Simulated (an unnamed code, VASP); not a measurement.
## K2Te in two plane-wave programs

Wanted: the spread between two codes on one cell, functional and k mesh. The cell is taken from a series of VASP runs on this material, whose earlier steps may have relaxed, scaled or displaced it; both programs get it as it stands.

Calculated with the unnamed code; plane waves, with VASP 6.6.1 beside it; single point at LDA, band structure at LDA, spin-orbit coupling and band structure at LDA.

### 1. Starting point

Symmetry: Fm-3m, No. 225, cubic system. Conventional cell: a = 8.152 Å, b = 8.152 Å, c = 8.152 Å, α = 90.00°, β = 90.00°, γ = 90.00°. Nearest to K lie 4 Te at 3.53 Å. Nearest to Te lie 8 K at 3.53 Å. Farther neighbours and most contacts between anions are not listed.

### 2. VASP: single point, LDA

With cell and atoms fixed, the geometry can't cause a difference; cores, projectors, grids and the points listed under the comparison can.

Lines of VASP's logs that name or quote its potential files are left out.

The input, INCAR:

```
SYSTEM = K2Te
PREC = Accurate
ENCUT = 400
EDIFF = 1E-08
NELM = 100
ISMEAR = 0
SIGMA = 0.02
LREAL = .FALSE.
ALGO = Normal
GGA = CA
NBANDS = 18
LORBIT = 11
LWAVE = .FALSE.
LCHARG = .FALSE.
KPAR = 4
```

The input, POSCAR:

```
K2Te
1.0
    0.0000000000      4.0760000000      4.0760000000
    4.0760000000      0.0000000000      4.0760000000
    4.0760000000      4.0760000000      0.0000000000
K Te
2 1
Direct
    0.2500000000      0.2500000000      0.2500000000
    0.7500000000      0.7500000000      0.7500000000
    0.0000000000      0.0000000000      0.0000000000
```

The input, KPOINTS:

```
Automatic mesh
0
Gamma
6 6 6
0 0 0
```

The input, KPOINTS_OPT:

```
points round the band edges
26
Reciprocal
  0.5000000000   0.0000000000   0.0000000000 1
  0.0000000000   0.0000000000   0.0000000000 1
  0.5000000000  -0.0051897244  -0.0051897244 1
  0.5000000000   0.0051897244   0.0051897244 1
  0.4948102756   0.0000000000  -0.0051897244 1
  0.5051897244   0.0000000000   0.0051897244 1
  0.4948102756  -0.0051897244   0.0000000000 1
  0.5051897244   0.0051897244   0.0000000000 1
  0.5000000000  -0.0194614664  -0.0194614664 1
  0.5000000000   0.0194614664   0.0194614664 1
  0.4805385336   0.0000000000  -0.0194614664 1
  0.5194614664   0.0000000000   0.0194614664 1
  0.4805385336  -0.0194614664   0.0000000000 1
  0.5194614664   0.0194614664   0.0000000000 1
 -0.0000000000  -0.0051897244  -0.0051897244 1
  0.0000000000   0.0051897244   0.0051897244 1
 -0.0051897244   0.0000000000  -0.0051897244 1
  0.0051897244   0.0000000000   0.0051897244 1
 -0.0051897244  -0.0051897244   0.0000000000 1
  0.0051897244   0.0051897244   0.0000000000 1
 -0.0000000000  -0.0194614664  -0.0194614664 1
  0.0000000000   0.0194614664   0.0194614664 1
 -0.0194614664   0.0000000000  -0.0194614664 1
  0.0194614664   0.0000000000   0.0194614664 1
 -0.0194614664  -0.0194614664   0.0000000000 1
  0.0194614664   0.0194614664   0.0000000000 1
```

The projector-augmented-wave data sets are K_sv and Te (LDA family, release 64).

Started as:

```sh
mpirun -np 4 vasp_std
```

Numbers of over 12 decimals in the logs are rounded to 6 here.

The log of the run:

```text
[banner, memory and clock lines left out]
running    4 mpi-ranks, on    1 nodes
 distrk:  each k-point on    1 cores,    4 groups
 distr:  one band on    1 cores,    1 groups

 POSCAR found type information on POSCAR K Te
 POSCAR found :  2 types and       3 ions
 LDA part: xc-table for (Slater(with rela. corr.)+CA(PZ))
 , standard interpolation
 POSCAR, INCAR and KPOINTS ok, starting setup
 FFT: planning ... GRIDC
 FFT: planning ... GRID_SOFT
 FFT: planning ... GRID
 WAVECAR not read
 entering main loop
       N       E                     dE             d eps       ncg     rms          rms(c)
DAV:   1     0.125551458613E+03    0.12555E+03   -0.90940E+03   584   0.897E+02
DAV:   2     0.319391387969E+00   -0.12523E+03   -0.12190E+03   648   0.281E+02
DAV:   3    -0.958576715451E+01   -0.99052E+01   -0.98768E+01  1090   0.585E+01
DAV:   4    -0.987773596997E+01   -0.29197E+00   -0.29185E+00   822   0.960E+00
DAV:   5    -0.989380954573E+01   -0.16074E-01   -0.16071E-01   918   0.149E+00    0.481E+00
DAV:   6    -0.931799849226E+01    0.57581E+00   -0.12161E+00   632   0.315E+00    0.380E+00
DAV:   7    -0.921418877687E+01    0.10381E+00   -0.67458E-01   690   0.221E+00    0.203E+00
DAV:   8    -0.921900851682E+01   -0.48197E-02   -0.10590E-01   706   0.143E+00    0.417E-01
DAV:   9    -0.921620074042E+01    0.28078E-02   -0.18786E-02   900   0.435E-01    0.155E-01
DAV:  10    -0.921699265984E+01   -0.79192E-03   -0.14494E-03   730   0.152E-01    0.566E-02
DAV:  11    -0.921714385196E+01   -0.15119E-03   -0.47255E-04   778   0.758E-02    0.318E-02
DAV:  12    -0.921715125696E+01   -0.74050E-05   -0.33933E-05   856   0.196E-02    0.221E-02
DAV:  13    -0.921716190443E+01   -0.10647E-04   -0.11672E-05   756   0.160E-02    0.618E-03
DAV:  14    -0.921716194277E+01   -0.38344E-07   -0.31598E-07   794   0.293E-03    0.371E-03
DAV:  15    -0.921716189917E+01    0.43601E-07   -0.31679E-07   796   0.369E-03    0.112E-03
DAV:  16    -0.921716189796E+01    0.12114E-08   -0.12273E-07   762   0.149E-03    0.480E-04
DAV:  17    -0.921716189763E+01    0.33629E-09   -0.84928E-09   468   0.637E-04
   1 F= -.92171619E+01 E0= -.92171619E+01  d E =-.301786E-32
 Start KPOINTS_OPT (optional k-point list driver)
k-point batch [1-16\26]
       N       E                     dE             ncg
DAV:   1    -0.253458419399E+04   -0.89835E+04      576
DAV:   2    -0.459989581306E+04   -0.20653E+04      620
DAV:   3    -0.477916251046E+04   -0.17927E+03     1100
DAV:   4    -0.478576739185E+04   -0.66049E+01      742
DAV:   5    -0.478605221225E+04   -0.28482E+00      942
DAV:   6    -0.478605653578E+04   -0.43235E-02      760
DAV:   7    -0.478605672785E+04   -0.19208E-03     1000
DAV:   8    -0.478605673533E+04   -0.74781E-05      816
DAV:   9    -0.478605673573E+04   -0.40216E-06      872
DAV:  10    -0.478605673575E+04   -0.18736E-07      592
DAV:  11    -0.478605673575E+04   -0.18317E-08      568
k-point batch [17-26\26]
       N       E                     dE             ncg
DAV:   1     0.287273391465E+03   -0.22625E+04      360
DAV:   2    -0.984749264070E+03   -0.12720E+04      382
DAV:   3    -0.109324341675E+04   -0.10849E+03      668
DAV:   4    -0.109623958344E+04   -0.29962E+01      448
DAV:   5    -0.109644291396E+04   -0.20333E+00      630
DAV:   6    -0.109644495230E+04   -0.20383E-02      534
DAV:   7    -0.109644501841E+04   -0.66114E-04      702
DAV:   8    -0.109644501926E+04   -0.85036E-06      536
DAV:   9    -0.109644501930E+04   -0.37367E-07      654
DAV:  10    -0.109644501930E+04   -0.15559E-08      448
```

OUTCAR, selected parts (step 2):

```text
ion  position               nearest neighbor table
   1  0.250  0.250  0.250-   3 3.53   3 3.53   3 3.53   3 3.53
   2  0.750  0.750  0.750-   3 3.53   3 3.53   3 3.53   3 3.53
   3  0.000  0.000  0.000-   2 3.53   2 3.53   2 3.53   1 3.53   1 3.53   1 3.53   2 3.53   1 3.53

  LATTYP: Found a face centered cubic cell.
 ALAT       =     8.1520000000

 Subroutine GETGRP returns: Found 48 space group operations
 (whereof 48 operations were pure point group operations)

The static configuration has the point symmetry O_h .

 Found     16 irreducible k-points:

   k-points           NKPTS =     16   k-points in BZ     NKDIM =     16   number of bands    NBANDS=     18

   dimension x,y,z NGX =    40 NGY =   40 NGZ =   40
   dimension x,y,z NGXF=    80 NGYF=   80 NGZF=   80

   ENCUT  =  400.0 eV  29.40 Ry    5.42 a.u.   9.40  9.40  9.40*2*pi/ulx,y,z

   NELECT =      24.0000    total number of electrons

 k-points in reciprocal lattice and weights: Automatic mesh
   0.00000000  0.00000000  0.00000000       0.005
   0.16666667  0.00000000  0.00000000       0.037
   0.33333333  0.00000000  0.00000000       0.037
   0.50000000  0.00000000  0.00000000       0.019
   0.16666667  0.16666667  0.00000000       0.028
   0.33333333  0.16666667  0.00000000       0.111
   0.50000000  0.16666667  0.00000000       0.111
  -0.33333333  0.16666667  0.00000000       0.111
  -0.16666667  0.16666667  0.00000000       0.056
[...]
-0.33333333  0.33333333  0.16666667       0.111
  -0.33333333  0.50000000  0.16666667       0.056

 average (electrostatic) potential at core
       1 -36.5123       2 -36.5123       3 -93.0418

 E-fermi :  -0.2346

 k-point     1 :       0.0000    0.0000    0.0000
  band No.  band energies     occupation
    ...
      8     -13.2278      2.00000
      9      -8.9890      2.00000
     10      -0.4581      2.00000
     11      -0.4581      2.00000
     12      -0.4581      2.00000
     13       1.5738      0.00000
     14       4.4406      0.00000
     15       4.4406      0.00000
     16       5.9804      0.00000
     17       5.9804      0.00000
    ...

 k-point     2 :       0.1667    0.0000    0.0000
  band No.  band energies     occupation
    ...
      8     -13.2361      2.00000
      9      -8.9548      2.00000
     10      -0.7207      2.00000
     11      -0.4431      2.00000
     12      -0.4431      2.00000
     13       2.1213      0.00000
     14       4.4207      0.00000
     15       4.4207      0.00000
     16       5.5852      0.00000
     17       5.8760      0.00000
    ...

 k-point     3 :       0.3333    0.0000    0.0000
  band No.  band energies     occupation
    ...
      8     -13.2584      2.00000
      9      -8.8873      2.00000
     10      -1.0426      2.00000
     11      -0.4138      2.00000
     12      -0.4138      2.00000
     13       2.9964      0.00000
     14       4.4321      0.00000
     15       4.4321      0.00000
     16       4.6384      0.00000
     17       5.8631      0.00000
    ...

  Total       -0.9581300     -0.9581300     -0.9581300      0.0000000      0.0000000      0.0000000
  in kB      -11.3345035    -11.3345035    -11.3345035      0.0000000      0.0000000      0.0000000
  external PRESSURE =     -11.3345035 kB  Pullay stress =       0.0000000 kB

  energy-cutoff  :      400.00
  volume of cell :      135.44
      direct lattice vectors                 reciprocal lattice vectors
     0.000000000  4.076000000  4.076000000    -0.122669284  0.122669284  0.122669284
     4.076000000  0.000000000  4.076000000     0.122669284 -0.122669284  0.122669284
     4.076000000  4.076000000  0.000000000     0.122669284  0.122669284 -0.122669284

 POSITION                                       TOTAL-FORCE (eV/Angst)
 -----------------------------------------------------------------------------------
      2.03800      2.03800      2.03800         0.000000      0.000000      0.000000
      6.11400      6.11400      6.11400        -0.000000     -0.000000     -0.000000
      0.00000      0.00000      0.00000         0.000000     -0.000000      0.000000
 -----------------------------------------------------------------------------------
    total drift:                                0.000000     -0.000000      0.000000

  FREE ENERGIE OF THE ION-ELECTRON SYSTEM (eV)
  ---------------------------------------------------
  free  energy   TOTEN  =        -9.2171618976 eV

  energy  without entropy=       -9.2171618976  energy(sigma->0) =       -9.21716190

 total charge
# of ion       s       p       d       tot
------------------------------------------
    1        1.964   5.555   0.028   7.546
    2        1.964   5.555   0.028   7.546
    3        1.345   2.094   0.001   3.440
--------------------------------------------------
tot          5.272  13.204   0.057  18.533

[... 3 further parts left out ...]
```

The run ends at a pressure of -1.13 GPa.

### 3. The unnamed code: single point, LDA

The unnamed code runs on its default PAW (the set named soft_2) files.

The same cell, functional (in two slightly different forms), mesh and smearing now go to the unnamed code, which takes its cutoff from its data sets.

The input, input.yaml:

```yaml
crystal:
  lattice:
    - [0.0, 4.076, 4.076]
    - [4.076, 0.0, 4.076]
    - [4.076, 4.076, 0.0]
  atoms:
    - { symbol: K, position: [0.25, 0.25, 0.25] }
    - { symbol: K, position: [0.75, 0.75, 0.75] }
    - { symbol: Te, position: [0.0, 0.0, 0.0] }
hamiltonian:
  xc: lda
  pseudopotentials: { kind: paw }
kpoints:
  mp_grid: { grid: [6, 6, 6] }
scf:
  occupations: { method: gaussian, width: 0.02 }
  n_extra_bands: 4
output:
  forces: true
  stress: true
  eigenvalues: true
```

Started as:

```sh
dft run input.yaml --threads 2 --pin off --max-ram 4608MiB --backend cpu --events-out ev --progress --plain --runs-dir out
```

The log of the run:

```text
scf.n_extra_bands = 4 over 17 filled bands (N_el = 34.0): the run solves 21 bands
Engine: dft, aarch64-unknown-linux-gnu
Pseudopotentials: kind: paw
Pseudopotential: K, paw, valence charge 9, recommended cutoff 420 eV (normal), K.paw
Pseudopotential: Te, paw, valence charge 16, recommended cutoff 420 eV (normal), Te.paw
Functional definition: SPW92
  exchange = slater_x
  correlation = pw_c
Crystal: 3 atoms, lattice volume = 135.436 Å³
Basis set: ecut = 420 eV, 2685 PW (Γ)
Bands: 21, of which v1, the nominal top of the filled ones, is band 17 counted from 1 (16 counted from 0)
Symmetry: 48 space group operations
Space group: Fm-3m (ITA 225), of the structure as read, at distance tolerance 5.1e-5 Å
k-points: 16 of 216
Non-local potential: K, projectors of the file, l = 0: 3, l = 1: 2, l = 2: 2
Non-local potential: Te, projectors of the file, l = 0: 2, l = 1: 2, l = 2: 2, l = 3: 2
PAW form: soft (Blöchl's): semilocal exchange-correlation on the pseudo side does not see the compensation charge
PAW frozen core: K, regenerated for the run's functional, and the local potential with it (the file was generated under x = pbe(κ = 0.804, μ = 0.219515), c = pbe(β = 0.066725))
PAW frozen core: Te, regenerated for the run's functional, and the local potential with it (the file was generated under x = pbe(κ = 0.804, μ = 0.219515), c = pbe(β = 0.066725))
PAW one-centre angular grid: K, 110 points (default); XC on 64 Gauss nodes
PAW one-centre angular grid: Te, 590 points (default); XC on 64 Gauss nodes
Initial density: superposition of atomic densities (neutral atoms: chi_scale 0, normalization atom), corrected by the library's trained network
Initial wavefunctions: pseudopotential atomic-orbital guess
Functional: x = slater, c = lda
SCF iter   1: F=—  HF=-9822.790437 eV  |F-HF|=—  |Δ(HF+E_count)|=         —  Δρ=4.28e-3  dr2=1.20e-2  ethr=1.77e-3  ⟨swp⟩=6.9  Hψ=1875  notcnv=0
preconditioner: auto → none  [insulator: Δε(μ)=1.956 eV  Ē_g=13.224 eV  σ=0.020 eV  W_gap=1.00  n_scr=14 (ndim 8)  ℏωp=14.3 eV  f_vac=0.194  D(μ)=0.00/eV (n_scr^D=0)  ε∞_Penn≈2.2]
SCF iter   2: F=—  HF=-9822.787064 eV  |F-HF|=—  |Δ(HF+E_count)|=   3.37e-3  Δρ=2.09e-3  dr2=2.31e-3  ethr=3.53e-5  ⟨swp⟩=2.1  Hψ=549  notcnv=0
SCF iter   3: F=—  HF=-9822.786697 eV  |F-HF|=—  |Δ(HF+E_count)|=   3.68e-4  Δρ=1.89e-4  dr2=1.08e-4  ethr=6.78e-6  ⟨swp⟩=1.9  Hψ=516  notcnv=0
SCF iter   4: F=—  HF=-9822.786670 eV  |F-HF|=—  |Δ(HF+E_count)|=   2.64e-5  Δρ=5.63e-5  dr2=7.69e-6  ethr=3.19e-7  ⟨swp⟩=2.0  Hψ=400  notcnv=0
SCF iter   5: F=—  HF=-9822.786669 eV  |F-HF|=—  |Δ(HF+E_count)|=   1.30e-6  Δρ=1.14e-5  dr2=2.85e-7  ethr=2.26e-8  ⟨swp⟩=2.0  Hψ=608  notcnv=0
SCF iter   6: F=-9822.786669 eV  HF=-9822.786669 eV  |F-HF|=1.26e-9  |Δ(HF+E_count)|=   2.17e-8  Δρ=3.57e-6  dr2=1.39e-8  ethr=2.94e-10  ⟨swp⟩=6.6  Hψ=1458  notcnv=0
SCF 1 converged in 6 iterations: F = -9822.786669 eV  dr2 = 1.39e-8
  greatest PAW one-centre occupation: 0.999 electrons in one spin orbital (limit 2), on the Te atom at site 2 (counted from 0), in its partial waves of l = 2
SCF converged after 6 iterations
Free energy (F): -9822.786669 eV
Harris-Foulkes:  -9822.786669 eV  (|F-HF|=1.26e-9)
Internal energy: -9822.786669 eV  (E = F + TS)
E sigma→0 (E₀):  -9822.786669 eV
Fermi energy:    3.274478 eV
--- Per-component energies (eV) ---
  E_band       = -553.811781
  E_kinetic    = 688.783168
  E_local      = -3101.838693  (includes V_loc(G=0)·N_el)
  E_nonlocal   = -273.350390
  E_hartree    = 1504.502661
  E_xc         = -389.423684
  E_vxc        = -431.479656  (∫ρ·V_xc dr)
  E_paw        = -5996.151559  (= ΣΔE_a)
  E_vpaw       = -444.935076  (= ΣTr[D̂ρ^β])
  E_aug_tail   = -0.000202  (compensation charges beyond the density's cutoff)
  E_ewald      = -2256.501632
  E_core_change = 1.193661  (= ΣΔE_core)
  E_smearing   = -0.000000  (= −TS)
  E_closure    = -0.000000  (closes the sum)
  Σ components = -9822.786669   (vs F -9822.786669, Δ=0.00e0)
--- Forces (eV/Å), atoms counted from 1 ---
  atom   1  K      0.00000000    -0.00000000    -0.00000000
  atom   2  K      0.00000000    -0.00000000    -0.00000000
  atom   3  Te    -0.00000000     0.00000000     0.00000000
  max |Σ_I F_I| component: 1.62e-17 eV/Å
--- Stress (GPa, compression-positive) ---
       -1.173593       0.000000       0.000000
        0.000000      -1.173593       0.000000
        0.000000      -0.000000      -1.173593
  P = ⅓ Tr σ = -1.1736 GPa (-11.736 kbar)
--- Band table (eV; the first three rows and the last of 16) ---
  k-point 0: bands = [... 13 lower, -6.3442, 2.2345, 2.2345, 2.2345, 4.2556, 7.1467, 7.1467, 8.6830]
  k-point 1: bands = [... 13 lower, -6.3105, 1.9720, 2.2494, 2.2494, 4.8035, 7.1254, 7.1254, 8.2832]
  k-point 2: bands = [... 13 lower, -6.2440, 1.6512, 2.2787, 2.2787, 5.6804, 7.1342, 7.1342, 7.3300]
  k-point 15: bands = [... 13 lower, -6.1720, 1.6482, 2.0428, 2.2480, 5.4967, 6.7976, 7.6503, 7.9836]
```

The job ended after 2.5 s (2 threads of Arm Neoverse N1, shared host; peak memory 0.34 GiB; 4.6 s of CPU time).

Reading the cycles: dr2 is the Hartree energy of the density residual (eV), the measure of convergence; HF is the Harris–Foulkes estimate of the energy, which meets the free energy F at convergence.

The run ends at a pressure of -1.17 GPa.

### 4. Differences

Known differences besides the potentials themselves: the two LDA forms differ slightly; the data sets hold 34 valence electrons in the unnamed code (default PAW (the set named soft_2) files) and 24 in VASP; the cutoff is 420 eV in the unnamed code and 400 eV in VASP; VASP's log shows a relativistic correction to its local exchange, the unnamed code's none. Total energies have different zeros and are not compared.

The two programs side by side:

```
              quantity  unnamed  VASP  difference
        pressure (GPa)   -1.17  -1.13       -0.04
gap on the k mesh (eV)   1.963  1.973      -0.011
```

A gap on the mesh is an upper bound, since the band edges may lie between its points. The unnamed code's pressure holds a Pulay correction of 0.01 GPa; VASP's holds none.

### 5. What the set-up changes

Further runs change the set-up of one program: the unnamed code's method, potentials or start, or VASP's data sets, cutoff or form of LDA. The table gives the unnamed code less VASP for each quantity, since a change that brings one quantity closer may part another.

```
                              run  pressure (GPa)  gap on the k mesh (eV)
                         as above          -0.040                  -0.011
The unnamed code's all-electron LAPW method          -0.038                  -0.011
```

The further unnamed-code run took 6.6 s on 2 threads of Arm Neoverse N1, shared host.

### 6. The unnamed code: band structure, LDA, spin-orbit coupling

The same path points are solved in both programs, so levels can be compared one by one.

The cell is taken from a series of VASP runs on this material, whose earlier steps may have relaxed, scaled or displaced it; both programs get it as it stands.

input.yaml, the sections that differ from step 3:

```yaml
hamiltonian:
  xc: lda
  pseudopotentials: { kind: paw_fr }
magnetization:
  noncollinear: true
  spin_orbit: true
kpoints:
  mp_grid: { grid: [6, 6, 6] }
  band_path:
    path:
      - [0.0, 0.0, 0.0]
      - [0.16667, 0.0, 0.16667]
      - [0.33333, 0.0, 0.33333]
      - [0.5, 0.0, 0.5]
      - [0.5, 0.08333, 0.58333]
      - [0.5, 0.18333, 0.68333]
      - [0.5, 0.25, 0.75]
      - [0.45, 0.3, 0.75]
      - [0.40833, 0.34167, 0.75]
      - [0.35, 0.35, 0.7]
      - [0.225, 0.225, 0.45]
      - [0.075, 0.075, 0.15]
      - [0.03333, 0.03333, 0.03333]
      - [0.23333, 0.23333, 0.23333]
      - [0.4, 0.4, 0.4]
      - [0.5, 0.5, 0.5]
      - [0.51667, 0.46667, 0.51667]
      - [0.55833, 0.38333, 0.55833]
      - [0.60833, 0.28333, 0.60833]
      - [0.60833, 0.25, 0.64167]
      - [0.55833, 0.25, 0.69167]
      - [0.51667, 0.25, 0.73333]
      - [0.5, 0.3, 0.7]
      - [0.5, 0.38333, 0.61667]
      - [0.5, 0.48333, 0.51667]
      - [0.475, 0.475, 0.55]
      - [0.425, 0.425, 0.65]
      - [0.38333, 0.38333, 0.73333]
      - [0.59167, 0.18333, 0.59167]
      - [0.55, 0.1, 0.55]
      - [0.5, 0.0, 0.5]
    npoints: 1
scf:
  occupations: { method: gaussian, width: 0.02 }
  n_extra_bands: 14
# crystal, output: as in step 3
```

The log of the run:

```text
[...]
non-collinear run that drives no moment, with spin-orbit: no starting moment large enough to seed its density (crystal.atoms[].spin), no starting occupations that ask for one, no magnetisation constraint and no magnetic field, so the semilocal B_xc is pinned to zero
Crystal: 3 atoms, lattice volume = 135.436 Å³
Basis set: ecut = 420 eV, 2685 PW (Γ)
[...]
k-point 0: bands = [... 30 lower, 2.4407, 2.4407, 2.4407, 2.4407, 4.2552, 4.2552, 7.1453, 7.1453, ... 10 higher]
  k-point 1: bands = [... 30 lower, 2.2721, 2.2721, 2.4572, 2.4572, 4.8055, 4.8055, 7.1231, 7.1231, ... 10 higher]
  k-point 2: bands = [... 30 lower, 2.1676, 2.1676, 2.4896, 2.4896, 5.6808, 5.6808, 7.1308, 7.1308, ... 10 higher]
  k-point 15: bands = [... 30 lower, 2.0545, 2.0545, 2.3661, 2.3661, 5.4930, 5.4930, 6.7934, 6.7934, ... 10 higher]
[key lines of the parts left out:]
SCF converged after 7 iterations
Magnetization: |M| = 0.0000 μB,  M = (+0.0000, +0.0000, +0.0000) μB
Free energy (F): -9825.429167 eV
Fermi energy:    3.380430 eV
P = ⅓ Tr σ = -1.1601 GPa (-11.601 kbar)
```

It took 42 s on 2 threads; peak memory 0.6 GiB.

[end of part 1 of 2]

[Lines on the potential files, build, host, timing and source positions are cut from VASP's logs without a mark.]

[Logs are printed without paths, hosts, clocks, repeated set-up lines and the standing remarks that a program may print on its own settings, such as how far it seeks lower states.]

[Hosts, paths, dates, database ids (printed as entryN), source tags and the programs' standing remarks are cut or masked in the printed files.]
